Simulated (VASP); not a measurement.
**Quasiparticle energies of MoSe2 in VASP**

How does the gap of MoSe2 change from the starting functional to GW? The cell has space group P6_3/mmc. The start is a cell from a database of measured crystal structures.

Method: PBE, no spin polarisation; plane waves and PAW (Mo_sv_GW, Se_GW), in the first sound run; inputs show where later runs differ, in VASP 6.6.1.

Experimental background.

“Raman Scattering with infrared excitation resonant with MoSe2 indirect band gap” (2022, arxiv:2208.02505) reports for MoSe2, 2H, by FTIR transmission, Tauc procedure (commercial single crystal, 300 K): band gap (indirect gap from Tauc analysis of absorbance) 1.16 ± 0.02 eV [Tauc extrapolation of absorbance; indirect phonon-assisted edge, differs from the PL …].

The database entry behind the starting cell has ideal inner coordinates that were not refined, so it need not match the best structure at ambient conditions.

## Step 1: The structure

Symmetry: P6_3/mmc, No. 194, hexagonal system. The conventional cell has a = 3.288 Å, b = 3.288 Å, c = 12.900 Å, α = 90.00°, β = 90.00°, γ = 120.00°. Mo has 6 Se at 2.49 Å nearest. Nearest to Se lie 3 Mo at 2.49 Å. Farther neighbours and most contacts between anions are not listed.

## Step 2: Ground state

The orbitals come from a self-consistent PBE run with a tight EDIFF and a narrow smearing. KPOINTS_OPT adds the bands along a path, which shows whether the mesh holds the band edges.

Contents of INCAR:

```
SYSTEM = MoSe2
PREC = Accurate
ENCUT = 370
EDIFF = 1E-08
NELM = 100
ISMEAR = 0
SIGMA = 0.01
LREAL = .FALSE.
ALGO = Normal
GGA = PE
NBANDS = 32
LASPH = .TRUE.
LORBIT = 11
LWAVE = .TRUE.
LCHARG = .FALSE.
KPAR = 4
```

Contents of POSCAR:

```
MoSe2
1.0
    3.2880000000      0.0000000000      0.0000000000
   -1.6440000000      2.8474915276      0.0000000000
    0.0000000000      0.0000000000     12.9000000000
Mo Se
2 4
Direct
    0.3333333333      0.6666666667      0.2500000000
    0.6666666667      0.3333333333      0.7500000000
    0.3333333333      0.6666666667      0.6250000000
    0.6666666667      0.3333333333      0.1250000000
    0.3333333333      0.6666666667      0.8750000000
    0.6666666667      0.3333333333      0.3750000000
```

Contents of KPOINTS:

```
Automatic mesh
0
Gamma
6 6 1
0 0 0
```

Contents of KPOINTS_OPT:

```
Line mode
12
Line-mode
Reciprocal
  0.00000000   0.00000000   0.00000000 GAMMA
  0.50000000   0.00000000   0.00000000 M

  0.50000000   0.00000000   0.00000000 M
  0.33333333   0.33333333   0.00000000 K

  0.33333333   0.33333333   0.00000000 K
  0.00000000   0.00000000   0.00000000 GAMMA

  0.00000000   0.00000000   0.00000000 GAMMA
  0.00000000   0.00000000   0.50000000 A

  0.00000000   0.00000000   0.50000000 A
  0.50000000   0.00000000   0.50000000 L

  0.50000000   0.00000000   0.50000000 L
  0.33333333   0.33333333   0.50000000 H

  0.33333333   0.33333333   0.50000000 H
  0.00000000   0.00000000   0.50000000 A

  0.50000000   0.00000000   0.50000000 L
  0.50000000   0.00000000   0.00000000 M

  0.33333333   0.33333333   0.00000000 K
  0.33333333   0.33333333   0.50000000 H
```

PAW data sets: Mo_sv_GW and Se_GW (PBE family, release 64).

The run is started by

```sh
mpirun -np 8 vasp_std
```

Output:

```text
[banner, memory and clock lines left out]
running    8 mpi-ranks, on    1 nodes
 distrk:  each k-point on    2 cores,    4 groups
 distr:  one band on    1 cores,    2 groups

 POSCAR found type information on POSCAR MoSe
 POSCAR found :  2 types and       6 ions
|                                                                             |
|           W    W    AA    RRRRR   N    N  II  N    N   GGGG   !!!           |
|           W    W   A  A   R    R  NN   N  II  NN   N  G    G  !!!           |
|           W    W  A    A  R    R  N N  N  II  N N  N  G       !!!           |
|           W WW W  AAAAAA  RRRRR   N  N N  II  N  N N  G  GGG   !            |
|           WW  WW  A    A  R   R   N   NN  II  N   NN  G    G                |
|           W    W  A    A  R    R  N    N  II  N    N   GGGG   !!!           |
|                                                                             |
|     For optimal performance we recommend to set                             |
|       NCORE = 2 up to number-of-cores-per-socket                            |
|     NCORE specifies how many cores store one orbital (NPAR=cpu/NCORE).      |
|     This setting can greatly improve the performance of VASP for DFT.       |
|     The default, NCORE=1 might be grossly inefficient on modern             |
|     multi-core architectures or massively parallel machines. Do your        |
|     Unfortunately you need to use the default for GW and RPA                |
|     calculations (for HF NCORE is supported but not extensively tested      |
|     yet).                                                                   |
|                                                                             |

 LDA part: xc-table for (Slater+PW92), standard interpolation
 POSCAR, INCAR and KPOINTS ok, starting setup
 FFT: planning ... GRIDC
 FFT: planning ... GRID_SOFT
 FFT: planning ... GRID
 WAVECAR not read
 entering main loop
       N       E                     dE             d eps       ncg     rms          rms(c)
DAV:   1     0.385347838641E+03    0.38535E+03   -0.23996E+04   520   0.120E+03
DAV:   2    -0.104019083442E+02   -0.39575E+03   -0.38753E+03   672   0.499E+02
DAV:   3    -0.450393435996E+02   -0.34637E+02   -0.34343E+02   632   0.131E+02
DAV:   4    -0.465941949603E+02   -0.15549E+01   -0.15498E+01   688   0.311E+01
DAV:   5    -0.466715544157E+02   -0.77359E-01   -0.77237E-01   704   0.593E+00    0.134E+01
DAV:   6    -0.427330981418E+02    0.39385E+01   -0.42429E+01   776   0.430E+01    0.689E+00
DAV:   7    -0.413071278414E+02    0.14260E+01   -0.98604E+00   800   0.212E+01    0.358E+00
DAV:   8    -0.412552164813E+02    0.51911E-01   -0.65659E-01   632   0.495E+00    0.748E-01
DAV:   9    -0.412603659737E+02   -0.51495E-02   -0.65545E-02   728   0.138E+00    0.349E-01
DAV:  10    -0.412592159216E+02    0.11501E-02   -0.94386E-03   784   0.854E-01    0.110E-01
DAV:  11    -0.412591730903E+02    0.42831E-04   -0.10467E-03   744   0.240E-01    0.381E-02
DAV:  12    -0.412591808518E+02   -0.77615E-05   -0.22155E-04   624   0.744E-02    0.120E-02
DAV:  13    -0.412591870117E+02   -0.61598E-05   -0.70597E-05   776   0.437E-02    0.100E-02
DAV:  14    -0.412591860658E+02    0.94588E-06   -0.12617E-05   736   0.247E-02    0.176E-03
DAV:  15    -0.412591864502E+02   -0.38442E-06   -0.12904E-06   600   0.565E-03    0.639E-04
DAV:  16    -0.412591864838E+02   -0.33629E-07   -0.21218E-07   632   0.242E-03    0.348E-04
DAV:  17    -0.412591865366E+02   -0.52757E-07   -0.24909E-08   480   0.113E-03    0.182E-04
DAV:  18    -0.412591865103E+02    0.26324E-07   -0.32240E-09   384   0.449E-04    0.525E-05
DAV:  19    -0.412591865240E+02   -0.13706E-07   -0.10963E-09   392   0.338E-04    0.159E-05
DAV:  20    -0.412591865276E+02   -0.36525E-08   -0.66993E-10   384   0.211E-04
   1 F= -.41259187E+02 E0= -.41259187E+02  d E =0.000000E+00
 Start KPOINTS_OPT (optional k-point list driver)
k-point batch [1-7\108]
       N       E                     dE             ncg
DAV:   1    -0.332963140508E+03   -0.26689E+04      528
DAV:   2    -0.336572142994E+04   -0.30328E+04      656
DAV:   3    -0.363693362550E+04   -0.27121E+03      624
DAV:   4    -0.365229529369E+04   -0.15362E+02      728
DAV:   5    -0.365297619852E+04   -0.68090E+00      688
DAV:   6    -0.365303842637E+04   -0.62228E-01      816
DAV:   7    -0.365304372291E+04   -0.52965E-02      664
DAV:   8    -0.365304461190E+04   -0.88899E-03      808
DAV:   9    -0.365304470937E+04   -0.97471E-04      640
DAV:  10    -0.365304471972E+04   -0.10356E-04      656
DAV:  11    -0.365304472090E+04   -0.11794E-05      480
DAV:  12    -0.365304472105E+04   -0.14515E-06      408
DAV:  13    -0.365304472107E+04   -0.18342E-07      392
DAV:  14    -0.365304472107E+04   -0.33579E-08      392
[...]
k-point batch [106-108\108]
       N       E                     dE             ncg
DAV:   1     0.675541087097E+04   -0.57681E+04      240
DAV:   2     0.569991761222E+04   -0.10555E+04      304
DAV:   3     0.562029048775E+04   -0.79627E+02      264
DAV:   4     0.561646329183E+04   -0.38272E+01      312
DAV:   5     0.561631589201E+04   -0.14740E+00      320
DAV:   6     0.561630927423E+04   -0.66178E-02      304
DAV:   7     0.561630877287E+04   -0.50136E-03      296
DAV:   8     0.561630872368E+04   -0.49194E-04      312
DAV:   9     0.561630872029E+04   -0.33854E-05      256
DAV:  10     0.561630872001E+04   -0.28723E-06      240
DAV:  11     0.561630871999E+04   -0.19294E-07      152
DAV:  12     0.561630871999E+04   -0.23683E-08      168
 writing wavefunctions
```

It took 27 s on 8 MPI ranks of AMD EPYC 9R45, shared host; peak memory 1.5 GiB; 3.1 min of CPU time.

Lines that name or quote the potential files are left out of all logs, and their timing lines are given in words.

From OUTCAR (step 2):

```text
ion  position               nearest neighbor table
   1  0.333  0.667  0.250-   4 2.49   6 2.49   4 2.49   6 2.49   4 2.49   6 2.49
   2  0.667  0.333  0.750-   3 2.49   5 2.49   3 2.49   5 2.49   3 2.49   5 2.49
   3  0.333  0.667  0.625-   2 2.49   2 2.49   2 2.49
   4  0.667  0.333  0.125-   1 2.49   1 2.49   1 2.49
   5  0.333  0.667  0.875-   2 2.49   2 2.49   2 2.49
   6  0.667  0.333  0.375-   1 2.49   1 2.49   1 2.49

  LATTYP: Found a hexagonal cell.
 ALAT       =     3.2880000000
 C/A-ratio  =     3.9233576642

 Subroutine GETGRP returns: Found 24 space group operations
 (whereof 12 operations were pure point group operations)

The static configuration has the point symmetry D_3d.
 The point group associated with its full space group is D_6h.

 Found      7 irreducible k-points:

   k-points           NKPTS =      7   k-points in BZ     NKDIM =      7   number of bands    NBANDS=     32

   dimension x,y,z NGX =    24 NGY =   24 NGZ =   84
   dimension x,y,z NGXF=    48 NGYF=   48 NGZF=  168

   ENCUT  =  370.0 eV  27.19 Ry    5.21 a.u.   5.16  5.16 20.23*2*pi/ulx,y,z

   NELECT =      52.0000    total number of electrons

 k-points in reciprocal lattice and weights: Automatic mesh
   0.00000000  0.00000000  0.00000000       0.028
   0.16666667  0.00000000  0.00000000       0.167
   0.33333333  0.00000000  0.00000000       0.167
   0.50000000 -0.00000000  0.00000000       0.083
   0.16666667  0.16666667  0.00000000       0.167
   0.33333333  0.16666667  0.00000000       0.333
   0.33333333  0.33333333  0.00000000       0.056

 average (electrostatic) potential at core
       1-100.6171       2-100.6171       3 -52.0799       4 -52.0799       5 -52.0799
       6 -52.0799

 E-fermi :   6.7616

 k-point     1 :       0.0000    0.0000    0.0000
  band No.  band energies     occupation
    ...
     22       4.7126      2.00000
     23       4.7126      2.00000
     24       5.4633      2.00000
     25       5.6723      2.00000
     26       6.5498      2.00000
     27       8.9553      0.00000
     28       8.9555      0.00000
     29       9.0060      0.00000
     30       9.0076      0.00000
     31       9.2580      0.00000
    ...

 k-point     2 :       0.1667    0.0000    0.0000
  band No.  band energies     occupation
    ...
     22       4.1791      2.00000
     23       4.7408      2.00000
     24       5.4331      2.00000
     25       5.7082      2.00000
     26       5.8653      2.00000
     27       8.1456      0.00000
     28       8.3995      0.00000
     29       8.6891      0.00000
     30       8.7286      0.00000
     31       8.7581      0.00000
    ...

 k-point     3 :       0.3333    0.0000    0.0000
  band No.  band energies     occupation
    ...
     22       4.7630      2.00000
     23       4.7647      2.00000
     24       4.8748      2.00000
     25       4.8748      2.00000
     26       5.0921      2.00000
     27       7.8235      0.00000
     28       8.0236      0.00000
     29       8.1848      0.00000
     30       8.5479      0.00000
     31       8.8560      0.00000
    ...

  Total        4.6670851      4.6670851      9.1742107      0.0000000     -0.0000000      0.0000000
  in kB       61.9116452     61.9116452    121.7013323      0.0000000     -0.0000000      0.0000000
  external PRESSURE =      81.8415409 kB  Pullay stress =       0.0000000 kB

  energy-cutoff  :      370.00
  volume of cell :      120.78
      direct lattice vectors                 reciprocal lattice vectors
     3.288000000  0.000000000  0.000000000     0.304136253  0.175593148  0.000000000
    -1.644000000  2.847491528  0.000000000     0.000000000  0.351186295  0.000000000
     0.000000000  0.000000000 12.900000000     0.000000000  0.000000000  0.077519380

 POSITION                                       TOTAL-FORCE (eV/Angst)
 -----------------------------------------------------------------------------------
     -0.00000      1.89833      3.22500         0.000000     -0.000000      0.000000
      1.64400      0.94916      9.67500         0.000000      0.000000      0.000000
     -0.00000      1.89833      8.06250        -0.000000     -0.000000     -1.123775
      1.64400      0.94916      1.61250        -0.000000     -0.000000     -1.123775
     -0.00000      1.89833     11.28750        -0.000000      0.000000      1.123775
      1.64400      0.94916      4.83750        -0.000000     -0.000000      1.123775
 -----------------------------------------------------------------------------------
    total drift:                               -0.000000      0.000000     -0.000000

  FREE ENERGIE OF THE ION-ELECTRON SYSTEM (eV)
  ---------------------------------------------------
  free  energy   TOTEN  =       -41.2591865276 eV

  energy  without entropy=      -41.2591865276  energy(sigma->0) =      -41.25918653

 total charge
# of ion       s       p       d       f       tot
--------------------------------------------------
    1        2.105   6.030   3.117   0.023  11.275
    2        2.105   6.030   3.117   0.023  11.275
    3        1.469   2.317   0.071   0.000   3.856
    4        1.469   2.317   0.071   0.000   3.856
    5        1.469   2.317   0.071   0.000   3.856
    6        1.469   2.317   0.071   0.000   3.856
--------------------------------------------------
tot         10.084  21.327   6.517   0.047  37.975

[... 3 further parts left out ...]
```

Numbers from this step:

| Item | Value |
| --- | --- |
| free energy (TOTEN) | -41.26 eV |
| Fermi energy | 6.762 eV |
| pressure | 8.184 GPa |
| least gap on mesh and path | 0.8491 eV |
| least direct gap on mesh and path | 1.375 eV |

The highest empty bands on the path are converged less tightly, to about 0.1 eV. Electronic bands along the path, in eV, zero at the valence-band top; v1 is the highest filled band, c1 the lowest empty one:

```tsv
point	v4	v3	v2	v1	c1	c2	c3	c4
Γ	-1.84	-1.09	-0.88	0.00	2.41	2.41	2.46	2.46
0.45 of the way	-2.00	-1.27	-1.19	-1.13	1.25	1.84	1.88	2.06
M	-1.41	-1.33	-1.22	-1.21	1.36	1.41	1.73	1.99
0.45 of the way	-2.51	-2.12	-0.97	-0.79	1.29	1.40	1.98	2.17
K	-2.46	-2.46	-0.67	-0.49	0.88	0.88	1.76	2.67
0.55 of the way	-1.54	-1.30	-1.26	-1.15	0.97	1.62	1.70	1.70
Γ	-1.84	-1.09	-0.88	0.00	2.41	2.41	2.46	2.46
0.45 of the way	-1.84	-1.58	-0.53	-0.04	2.41	2.41	2.45	2.45
A	-1.86	-1.86	-0.20	-0.20	2.42	2.42	2.43	2.46
0.45 of the way	-1.74	-1.74	-1.12	-1.12	1.55	1.55	1.94	1.94
L	-1.31	-1.31	-1.26	-1.26	1.38	1.38	1.87	1.87
0.55 of the way	-2.39	-2.39	-0.83	-0.83	1.27	1.27	2.16	2.17
H	-2.60	-2.60	-0.59	-0.59	0.88	0.88	2.21	2.21
0.45 of the way	-1.57	-1.57	-1.30	-1.30	1.17	1.17	1.74	1.74
A	-1.86	-1.86	-0.20	-0.20	2.42	2.42	2.43	2.47
jump to L	-1.31	-1.31	-1.26	-1.26	1.38	1.38	1.87	1.87
0.55 of the way	-1.38	-1.31	-1.23	-1.23	1.37	1.40	1.77	1.96
M	-1.41	-1.33	-1.22	-1.21	1.36	1.41	1.73	1.99
jump to K	-2.46	-2.46	-0.67	-0.49	0.88	0.88	1.76	2.67
0.55 of the way	-2.54	-2.54	-0.64	-0.53	0.88	0.88	1.91	2.55
H	-2.60	-2.60	-0.59	-0.59	0.88	0.88	2.21	2.21
```

Of the projections kept (Mo, Se), the largest for each band there; the rest of the weight can lie on other orbitals:

```tsv
point	v4	v3	v2	v1	c1	c2	c3	c4
Γ	Mo 0.61	Mo 0.82	Se 0.95	Mo 0.69	Se 0.62	Se 0.62	Se 0.64	Se 0.64
M	Se 0.85	Mo 0.59	Mo 0.69	Se 0.83	Mo 0.94	Mo 0.93	Mo 0.91	Mo 0.90
K	Se 0.67	Se 0.67	Mo 0.84	Mo 0.81	Mo 0.91	Mo 0.91	Mo 0.73	Mo 0.79
Γ	Mo 0.61	Mo 0.82	Se 0.95	Mo 0.69	Se 0.62	Se 0.62	Se 0.64	Se 0.64
A	Mo 0.61	Mo 0.61	Mo 0.61	Mo 0.61	Se 0.63	Se 0.63	Se 0.63	Se 0.63
L	Se 0.84	Se 0.84	Mo 0.64	Mo 0.64	Mo 0.94	Mo 0.94	Mo 0.90	Mo 0.90
```

The cell has a gap of 0.849 eV on mesh and path and a pressure of +8.2 GPa, which holds the misfit of the given cell and coordinates with this functional, and any error of cutoff, mesh and data sets. Spin-orbit coupling is left out, which can shift or reorder these edges. Forces of up to 1.1 eV/Å remain in these settings.

## Step 3: Empty bands

The next step needs empty bands that the ground-state run didn't converge, so the Hamiltonian is diagonalised exactly for NBANDS bands, in a single step. LOPTICS writes the k-derivatives of the orbitals (WAVEDER), which give the long-wavelength limit of the screening.

Contents of INCAR:

```
SYSTEM = MoSe2
PREC = Accurate
ENCUT = 370
ISMEAR = 0
SIGMA = 0.01
LREAL = .FALSE.
GGA = PE
NBANDS = 200
LASPH = .TRUE.
ALGO = Exact
NELM = 1
LWAVE = .TRUE.
LCHARG = .FALSE.
LOPTICS = .TRUE.
NEDOS = 1000
CSHIFT = 0.1
```

POSCAR is that of step 2.

KPOINTS is that of step 2.

The run is started by

```sh
mpirun -np 8 vasp_std
```

Output:

```text
[banner, memory and clock lines left out]
running    8 mpi-ranks, on    1 nodes
 distrk:  each k-point on    8 cores,    1 groups
 distr:  one band on    1 cores,    8 groups

 POSCAR found type information on POSCAR MoSe
 POSCAR found :  2 types and       6 ions
 [... a notice as in an earlier step ...]

 LDA part: xc-table for (Slater+PW92), standard interpolation
 found WAVECAR, reading the header
  number of bands has changed, file:    32 present:   200
  trying to continue reading WAVECAR, but it might fail
 POSCAR, INCAR and KPOINTS ok, starting setup
 FFT: planning ... GRIDC
 FFT: planning ... GRID_SOFT
 FFT: planning ... GRID
 reading WAVECAR
 random initialization beyond band           32
 the WAVECAR file was read successfully
 initial charge from wavefunction
 entering main loop
       N       E                     dE             d eps       ncg     rms          rms(c)
DIA:   1    -0.412591865283E+02   -0.41259E+02    0.00000E+00     0   0.000E+00
   1 F= -.41259187E+02 E0= -.41259187E+02  d E =-.637039E-21
 writing wavefunctions
 optical routines
 imaginary and real dielectric function
 recalculating local potential from charge density
 direction            1
 direction            2
 direction            3
```

It took 13 s on 8 MPI ranks; peak memory 1.9 GiB; 91 s of CPU time.

From OUTCAR (step 3):

```text
 Found      7 irreducible k-points:

   k-points           NKPTS =      7   k-points in BZ     NKDIM =      7   number of bands    NBANDS=    200

   NELECT =      52.0000    total number of electrons

 E-fermi :   6.6131

 k-point     1 :       0.0000    0.0000    0.0000
  band No.  band energies     occupation
    ...
     22       4.7126      2.00000
     23       4.7126      2.00000
     24       5.4633      2.00000
     25       5.6723      2.00000
     26       6.5498      2.00000
     27       8.9552      0.00000
     28       8.9552      0.00000
     29       9.0060      0.00000
     30       9.0060      0.00000
     31       9.2453      0.00000
    ...

  Total        4.6669578      4.6669578      9.1738927      0.0000000      0.0000000      0.0000000
  in kB       61.9099560     61.9099560    121.6971137      0.0000000      0.0000000      0.0000000
  external PRESSURE =      81.8390086 kB  Pullay stress =       0.0000000 kB

 POSITION                                       TOTAL-FORCE (eV/Angst)
 -----------------------------------------------------------------------------------
     -0.00000      1.89833      3.22500         0.000000     -0.000000     -0.000000
      1.64400      0.94916      9.67500        -0.000000      0.000000     -0.000000
     -0.00000      1.89833      8.06250         0.000000     -0.000000     -1.123786
      1.64400      0.94916      1.61250         0.000000      0.000000     -1.123786
     -0.00000      1.89833     11.28750         0.000000     -0.000000      1.123786
      1.64400      0.94916      4.83750         0.000000      0.000000      1.123786
 -----------------------------------------------------------------------------------
    total drift:                               -0.000000      0.000000     -0.000000

  FREE ENERGIE OF THE ION-ELECTRON SYSTEM (eV)
  ---------------------------------------------------
  free  energy   TOTEN  =       -41.2591865283 eV

  energy  without entropy=      -41.2591865283  energy(sigma->0) =      -41.25918653

 plasma frequency squared (from intraband transitions) (eV^2)
  --------------------------------------------------------------------------------------
       0.000      -0.000       0.000
       0.000       0.000       0.000
       0.000      -0.000       0.000

[... 13 parts as in an earlier step ...]

[... 1 further part left out ...]
```

The gap is read on the k-mesh alone, so it is an upper bound where the band edges lie off the mesh.

A gap read on the k-mesh alone can miss the band edges.

This step gave:

* gap on the k-mesh: 0.8805 eV
* least direct gap on the k-mesh: 1.375 eV

WAVECAR now holds 200 bands for 52 electrons. Its independent-particle dielectric tensor has xx, yy, zz = 18.0, 18.0, 11.7 on this mesh, which isn't tested for convergence in mesh or bands and lacks local fields.

(Part 1 of 3 ends here.)

[Lines on the potential files, build, host, timing and source positions are cut from VASP's logs without a mark.]

[Logs are printed without paths, hosts, clocks, repeated set-up lines and the standing remarks that a program may print on its own settings, such as how far it seeks lower states.]

[Hosts, paths, dates, database ids (printed as entryN), source tags and the programs' standing remarks are cut or masked in the printed files.]

[Pressures printed for these runs are not shown converged in the cutoff: they can be off by several GPa and have the wrong sign.]

[In band tables of VASP the shares of atoms and orbitals are scaled to a sum of 1 inside the atoms' spheres.]
